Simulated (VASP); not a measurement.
# LaSi2Os2 (I4/mmm) in VASP: notebook, part 2 of 2

VASP 6.6.1. Earlier steps stand in the parts before.

## Step 4: Single point, r2SCAN, collinear spin, ferromagnetic start

The input, POSCAR:

```
LaSi2Os2
1.0
    0.0000000000      4.1870320000      0.0000000000
    4.1870320000      0.0000000000      0.0000000000
    2.0935160000      2.0935160000     -5.0155150000
Os Si La
2 2 1
Direct
    0.7500000000      0.2500000000      0.5000000000
    0.2500000000      0.7500000000      0.5000000000
    0.3750000000      0.3750000000      0.2500000000
    0.6250000000      0.6250000000      0.7500000000
    0.0000000000      0.0000000000      0.0000000000
```

The input, INCAR.step1:

```
  ALGO = Normal
  EDIFF = 1E-4
  ENCUT = 520
  GGA = PE
  ISMEAR = -1
  ISPIN = 2
  LASPH = True
  LCHARG = False
  LMAXMIX = 6
  LREAL = False
  LWAVE = True
  MAGMOM = 3 2 3 3 3
  NBANDS = 30
  NELM = 150
  PREC = Accurate
  SIGMA = 0.1384
```

The input, INCAR.step2:

```
  ALGO = Normal
  EDIFF = 1E-6
  ENCUT = 520
  ISIF = 2
  ISMEAR = -1
  ISPIN = 2
  ISTART = 1
  LASPH = True
  LCHARG = True
  LELF = True
  LMAXMIX = 6
  LMIXTAU = True
  LORBIT = 11
  LREAL = False
  LVHAR = True
  LWAVE = False
  MAGMOM = 3 2 3 3 3
  METAGGA = R2SCAN
  NBANDS = 30
  NELM = 150
  PREC = Accurate
  SIGMA = 0.1384
```

The input, KPOINTS:

```
k-points
0
Gamma
  5 5 5
```

Potentials or basis: VASP PAW PBE potentials, release 64 (Os, Si, La).

Started as:

```
$ cat potpaw_PBE.64/Os/POTCAR potpaw_PBE.64/Si/POTCAR potpaw_PBE.64/La/POTCAR > POTCAR
$ cp INCAR.step1 INCAR
$ mpirun -np 1 vasp_std > vasp.out
$ cp INCAR.step2 INCAR
$ mpirun -np 1 vasp_std > vasp.out
```

OUTCAR:

```text
EDIFF = 1E-6
   ENCUT = 520
   ISIF = 2
   ISMEAR = -1
   ISPIN = 2
   ISTART = 1
   LASPH = True
   LORBIT = 11
   LREAL = False
   METAGGA = R2SCAN
   NELM = 150
   PREC = Accurate

 ion  position               nearest neighbor table
   1  0.750  0.250  0.500-   3 2.44   3 2.44   4 2.44   4 2.44   2 2.96   2 2.96   2 2.96   2 2.96
                             5 3.27   5 3.27   5 3.27   5 3.27
   2  0.250  0.750  0.500-   3 2.44   3 2.44   4 2.44   4 2.44   1 2.96   1 2.96   1 2.96   1 2.96
                             5 3.27   5 3.27   5 3.27   5 3.27
   3  0.375  0.375  0.250-   1 2.44   2 2.44   2 2.44   1 2.44   4 2.51   5 3.22   5 3.22   5 3.22
                             5 3.22
   4  0.625  0.625  0.750-   2 2.44   1 2.44   1 2.44   2 2.44   3 2.51   5 3.22   5 3.22   5 3.22
                             5 3.22
   5  0.000  0.000  0.000-   4 3.22   4 3.22   4 3.22   3 3.22   4 3.22   3 3.22   3 3.22   3 3.22
                             2 3.27   1 3.27   2 3.27   1 3.27   1 3.27   2 3.27   2 3.27   1 3.27

  LATTYP: Found a body centered tetragonal cell.
 ALAT       =     4.1870320000
 C/A-ratio  =     2.3957376012
[... 1366 lines left out ...]
  Total        0.0134542      0.0134542     -0.9795672      0.0000000      0.0000000      0.0000000
  in kB        0.2451543      0.2451543    -17.8491168      0.0000000      0.0000000      0.0000000
  external PRESSURE =      -5.7862694 kB  Pullay stress =       0.0000000 kB

 VOLUME and BASIS-vectors are now :
 -----------------------------------------------------------------------------
  energy-cutoff  :      520.00
  volume of cell :       87.93
      direct lattice vectors                 reciprocal lattice vectors
     0.000000000  4.187032000  0.000000000     0.000000000  0.238832662  0.099690660
     4.187032000  0.000000000  0.000000000     0.238832662  0.000000000  0.099690660
     2.093516000  2.093516000 -5.015515000     0.000000000  0.000000000 -0.199381320

 POSITION                                       TOTAL-FORCE (eV/Angst)
 -----------------------------------------------------------------------------------
      2.09352      4.18703     -2.50776         0.000000     -0.000000      0.000000
      4.18703      2.09352     -2.50776        -0.000000      0.000000      0.000000
      2.09352      2.09352     -1.25388        -0.000000     -0.000000     -1.520481
      4.18703      4.18703     -3.76164        -0.000000     -0.000000      1.520481
      0.00000      0.00000      0.00000        -0.000000     -0.000000      0.000000
 -----------------------------------------------------------------------------------
    total drift:                                0.000000     -0.000000      0.000000

  FREE ENERGIE OF THE ION-ELECTRON SYSTEM (eV)
  ---------------------------------------------------
  free  energy   TOTEN  =      -157.0770616199 eV

  energy  without entropy=     -156.9024608316  energy(sigma->0) =     -156.98976123

 total charge

# of ion       s       p       d       f       tot
--------------------------------------------------
    1        0.605   0.617   6.228   0.000   7.450
    2        0.605   0.617   6.228   0.000   7.450
    3        0.733   0.950   0.000   0.000   1.683
    4        0.733   0.950   0.000   0.000   1.683
    5        2.001   5.689   0.737   0.147   8.575
--------------------------------------------------
tot          4.677   8.824  13.193   0.147  26.841

 magnetization (x)

# of ion       s       p       d       f       tot
--------------------------------------------------
    1       -0.000   0.000   0.000   0.000   0.000
    2       -0.000  -0.000  -0.000   0.000  -0.000
    3        0.000   0.000   0.000   0.000   0.000
    4        0.000   0.000   0.000   0.000   0.000
    5       -0.000   0.000   0.000  -0.000  -0.000
--------------------------------------------------
tot         -0.000   0.000  -0.000  -0.000  -0.000
```

OUTCAR.step1:

```text
EDIFF = 1E-4
   ENCUT = 520
   GGA = PE
   ISMEAR = -1
   ISPIN = 2
[... 1402 lines left out ...]
      4.18703      2.09352     -2.50776         0.000000      0.000000      0.000000
      2.09352      2.09352     -1.25388        -0.000000      0.000000     -1.094651
      4.18703      4.18703     -3.76164        -0.000000      0.000000      1.094651
      0.00000      0.00000      0.00000        -0.000000      0.000000      0.000000
 -----------------------------------------------------------------------------------
    total drift:                               -0.000000      0.000000     -0.000000

  FREE ENERGIE OF THE ION-ELECTRON SYSTEM (eV)
  ---------------------------------------------------
  free  energy   TOTEN  =       -41.6942702970 eV

  energy  without entropy=      -41.5059306405  energy(sigma->0) =      -41.60010047
```

Wall time 14 min (1 thread of AMD EPYC 9R45, shared host); peak memory 0.3 GiB.

What came out:

- Free energy: -157.0771 eV
- Pressure: -0.6 GPa
- Largest force: 1.520 eV/Å
- Net moment: 0.00 μB per cell
- Valence electrons inside the program's atomic spheres: Os 7.45; Si 1.68; La 8.57

Forces in eV/Å, atoms in the order of the input:
```
Os   0.000  0.000  0.000
Os   0.000  0.000  0.000
Si   0.000  0.000 -1.520
Si   0.000  0.000  1.520
La   0.000  0.000  0.000
```

Stress tensor (GPa, compression positive):
```
 0.02  0.00  0.00
 0.00  0.02  0.00
 0.00  0.00 -1.78
```

Caveat: the PAW data sets were made with another functional, which shifts forces and pressure a little.
